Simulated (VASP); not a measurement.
# Si (Fd-3m) in VASP: a series of runs, part 2 of 2

VASP 6.6.1.

## Step 3: Single point, PBE-based global hybrid with 20 % exact exchange

Input file POSCAR:

```
Si
1.0
    0.0000000000      2.7135600000      2.7135600000
    2.7135600000      0.0000000000      2.7135600000
    2.7135600000      2.7135600000      0.0000000000
Si
2
Direct
    0.7500000000      0.7500000000      0.7500000000
    0.5000000000      0.5000000000      0.5000000000
```

Input file INCAR.step1:

```
PREC     = Accurate       # precision mode
ENCUT    = 520            # plane-wave cutoff, eV
EDIFF    = 1E-5           # SCF threshold, eV
ISMEAR   = 0              # smearing method
SIGMA    = 0.01           # smearing width, eV
LREAL    = False          # projectors in reciprocal space
LASPH    = True           # aspherical terms in the spheres
NELM     = 80             # most SCF steps
ALGO     = Normal         # electronic algorithm
ISIF     = 2              # what is computed and relaxed
LWAVE    = True           # write WAVECAR
LCHARG   = False          # write CHGCAR
NBANDS   = 11             # bands
GGA      = PE             # functional
LUSENCCL = False
```

Input file INCAR.step2:

```
PREC     = Accurate       # precision mode
ENCUT    = 520            # plane-wave cutoff, eV
EDIFF    = 1E-6           # SCF threshold, eV
ISMEAR   = 0              # smearing method
SIGMA    = 0.01           # smearing width, eV
LREAL    = False          # projectors in reciprocal space
LASPH    = True           # aspherical terms in the spheres
NELM     = 80             # most SCF steps
ALGO     = Normal         # electronic algorithm
ISIF     = 2              # what is computed and relaxed
LWAVE    = False          # write WAVECAR
LCHARG   = False          # write CHGCAR
GGA      = PE             # functional
LHFCALC  = True           # exact exchange
AEXX     = 0.2            # exact-exchange fraction
PRECFOCK = Normal       
NBANDS   = 11             # bands
ISTART   = 1            
LUSENCCL = False
```

Input file KPOINTS:

```
Automatic mesh
0
Gamma
  6 6 6
```

Potentials or basis: VASP PAW PBE potentials, release 64 (Si).

Started as:

```bash
> cat potpaw_PBE.64/Si/POTCAR > POTCAR
> cp INCAR.step1 INCAR
> mpirun -np 1 vasp_std > vasp.out
> cp INCAR.step2 INCAR
> mpirun -np 1 vasp_std > vasp.out
```

OUTCAR:

```text
PREC = Accurate
   ENCUT = 520
   EDIFF = 1E-6
   ISMEAR = 0
   LREAL = False
   LASPH = True
   NELM = 80
   ISIF = 2
   GGA = PE
   LHFCALC = True
   AEXX = 0.2
   PRECFOCK = Normal
   ISTART = 1

 ion  position               nearest neighbor table
   1  0.750  0.750  0.750-   2 2.35   2 2.35   2 2.35   2 2.35
   2  0.500  0.500  0.500-   1 2.35   1 2.35   1 2.35   1 2.35

  LATTYP: Found a face centered cubic cell.
 ALAT       =     5.4271200000

  Lattice vectors:

 A1 = (   0.0000000000,   2.7135600000,   2.7135600000)
 A2 = (   2.7135600000,   0.0000000000,   2.7135600000)
 A3 = (   2.7135600000,   2.7135600000,   0.0000000000)

Analysis of symmetry for initial positions (statically):
=====================================================================
 Subroutine PRICEL returns:
 Original cell was already a primitive cell.

 Routine SETGRP: Setting up the symmetry group for a
 face centered cubic supercell.

 Subroutine GETGRP returns: Found 48 space group operations
 (whereof 24 operations were pure point group operations)
 out of a pool of 48 trial point group operations.

[... 173 lines left out ...]
      1      -7.8237      2.00000
      2       5.2974      2.00000
      3       5.2974      2.00000
      4       5.2974      2.00000
      5       9.0124      0.00000
      6       9.0124      0.00000
      7       9.0124      0.00000
      8      10.0016      0.00000
      9      14.4504      0.00000
     10      14.4504      0.00000
     11      14.4928      0.00000
[... 197 lines left out ...]
 k-point    16 :      -0.3333    0.5000    0.1667
  band No.  band energies     occupation
      1      -3.1505      2.00000
      2      -3.1505      2.00000
      3       1.3346      2.00000
      4       1.3346      2.00000
      5       9.1714      0.00000
      6       9.1714      0.00000
      7      13.4969      0.00000
      8      13.4969      0.00000
      9      17.5375      0.00000
     10      17.5375      0.00000
     11      19.9581      0.00000

------------------------ aborting loop because EDIFF is reached ----------------------------------------

  FORCE on cell =-STRESS in cart. coord.  units (eV):
  Direction    XX          YY          ZZ          XY          YZ          ZX
  --------------------------------------------------------------------------------------
  -------------------------------------------------------------------------------------
  Total        0.1506671      0.1506671      0.1506671     -0.0000000      0.0000000      0.0000000
  in kB        6.0406076      6.0406076      6.0406076     -0.0000000      0.0000000      0.0000000
  external PRESSURE =       6.0406076 kB  Pullay stress =       0.0000000 kB

 VOLUME and BASIS-vectors are now :
 -----------------------------------------------------------------------------
  energy-cutoff  :      520.00
  volume of cell :       39.96
      direct lattice vectors                 reciprocal lattice vectors
     0.000000000  2.713560000  2.713560000    -0.184259792  0.184259792  0.184259792
     2.713560000  0.000000000  2.713560000     0.184259792 -0.184259792  0.184259792
     2.713560000  2.713560000  0.000000000     0.184259792  0.184259792 -0.184259792

 POSITION                                       TOTAL-FORCE (eV/Angst)
 -----------------------------------------------------------------------------------
      4.07034      4.07034      4.07034        -0.000000     -0.000000     -0.000000
      2.71356      2.71356      2.71356         0.000000      0.000000      0.000000
 -----------------------------------------------------------------------------------
    total drift:                               -0.000000      0.000000     -0.000000

  FREE ENERGIE OF THE ION-ELECTRON SYSTEM (eV)
  ---------------------------------------------------
  free  energy   TOTEN  =       -13.0083248580 eV

  energy  without entropy=      -13.0083248580  energy(sigma->0) =      -13.00832486
```

OUTCAR.step1:

```text
PREC = Accurate
   ENCUT = 520
   EDIFF = 1E-5
   ISMEAR = 0
   LREAL = False
[... 438 lines left out ...]
      4.07034      4.07034      4.07034         0.000000      0.000000      0.000000
      2.71356      2.71356      2.71356        -0.000000     -0.000000     -0.000000
 -----------------------------------------------------------------------------------
    total drift:                                0.000000     -0.000000     -0.000000

  FREE ENERGIE OF THE ION-ELECTRON SYSTEM (eV)
  ---------------------------------------------------
  free  energy   TOTEN  =       -10.8198738181 eV

  energy  without entropy=      -10.8198738181  energy(sigma->0) =      -10.81987382
```

Run time: 17 min. Hardware: 1 × NVIDIA H100 80GB with 1 thread of AMD EPYC 7R13 (Zen 3), shared host; peak memory 1.2 GiB.

Results:

| Quantity | Value |
| --- | --- |
| Free energy | -13.0083 eV |
| Pressure | 0.6 GPa |
| Band gap on the k mesh | 1.71 eV (least direct gap 3.71 eV) |

Caveat: the PAW data sets were made with another functional, which shifts forces and pressure a little. A k mesh can miss the band edges.

## Step 4: Single point, PBE-based global hybrid with 90 % exact exchange

POSCAR is that of step 3.

Input file INCAR.step1:

```
PREC = Accurate
ENCUT = 520
EDIFF = 1E-5
ISMEAR = 0
SIGMA = 0.01
LREAL = False
LASPH = True
NELM = 60
ALGO = Normal
ISIF = 2
LWAVE = True
LCHARG = False
GGA = PE
NBANDS = 11
LUSENCCL = False
```

Input file INCAR.step2:

```
PREC = Accurate
ENCUT = 520
EDIFF = 1E-7
ISMEAR = 0
SIGMA = 0.01
LREAL = False
LASPH = True
NELM = 60
ALGO = Normal
ISIF = 2
LWAVE = False
LCHARG = False
GGA = PE
LHFCALC = True
AEXX = 0.9
PRECFOCK = Normal
ISTART = 1
NBANDS = 11
LUSENCCL = False
```

Input file KPOINTS:

```
regular mesh
0
Gamma
  6 6 6
```

Started as:

```bash
> cat potpaw_PBE.64/Si/POTCAR > POTCAR
> cp INCAR.step1 INCAR
> mpirun -np 1 vasp_std > vasp.out
> cp INCAR.step2 INCAR
> mpirun -np 1 vasp_std > vasp.out
```

Run time: 35 min. Hardware: 1 × NVIDIA H100 80GB with 1 thread of AMD EPYC 7R13 (Zen 3), shared host; peak memory 1.2 GiB.

The run converged. Its results:

```
Free energy            : -21.1036 eV
Pressure               : -4.4 GPa
Band gap on the k mesh : 5.64 eV (least direct gap 8.20 eV)
```

Levels at points of the mesh, in eV from the valence-band top:
| k point | band 1 | band 2 | band 3 | band 4 | band 5 | band 6 | band 7 | band 8 |
| --- | --- | --- | --- | --- | --- | --- | --- | --- |
| (0.00, 0.00, 0.00) | -16.79 | 0.00 | 0.00 | 0.00 | 8.20 | 8.20 | 8.20 | 9.81 |
| (0.50, 0.00, 0.00) | -13.52 | -9.70 | -1.60 | -1.60 | 6.97 | 9.09 | 9.09 | 13.72 |
| (0.50, 0.50, 0.00) | -10.94 | -10.94 | -3.87 | -3.87 | 5.64 | 5.64 | 18.04 | 18.04 |

Caveat: the cell stands under tension; the PAW data sets were made with another functional, which shifts forces and pressure a little. A k mesh can miss the band edges.

## Step 5: Summary

| level | share of exact exchange | gap on the mesh (eV) | pressure (GPa) |
| --- | --- | --- | --- |
| PBE-based global hybrid with 5 % exact exchange | 0.05 | 0.95 | 1.8 |
| PBE-based global hybrid with 20 % exact exchange | 0.2 | 1.71 | 0.6 |
| PBE-based global hybrid with 90 % exact exchange | 0.9 | 5.64 | -4.4 |

Alike in all rows: task single point; potentials or basis VASP PAW PBE potentials, release 64 (Si); no spin polarisation; cell as given; k mesh 6 × 6 × 6; cutoff (eV) 520; smearing gaussian 0.01 eV.

On the cell as given the gap runs from 0.95 eV (PBE-based global hybrid with 5 % exact exchange) to 5.64 eV (PBE-based global hybrid with 90 % exact exchange). The pressure there spans -4.4 GPa (PBE-based global hybrid with 90 % exact exchange) to 1.8 GPa (PBE-based global hybrid with 5 % exact exchange); a positive pressure means that this level wants a larger cell, a negative one a smaller.

Caveats: the PAW data sets were made with another functional, which shifts forces and pressure a little; the cell stands under tension (at least some runs).

Total energies depend on the potentials used, so only differences within one code and one set of settings carry meaning.
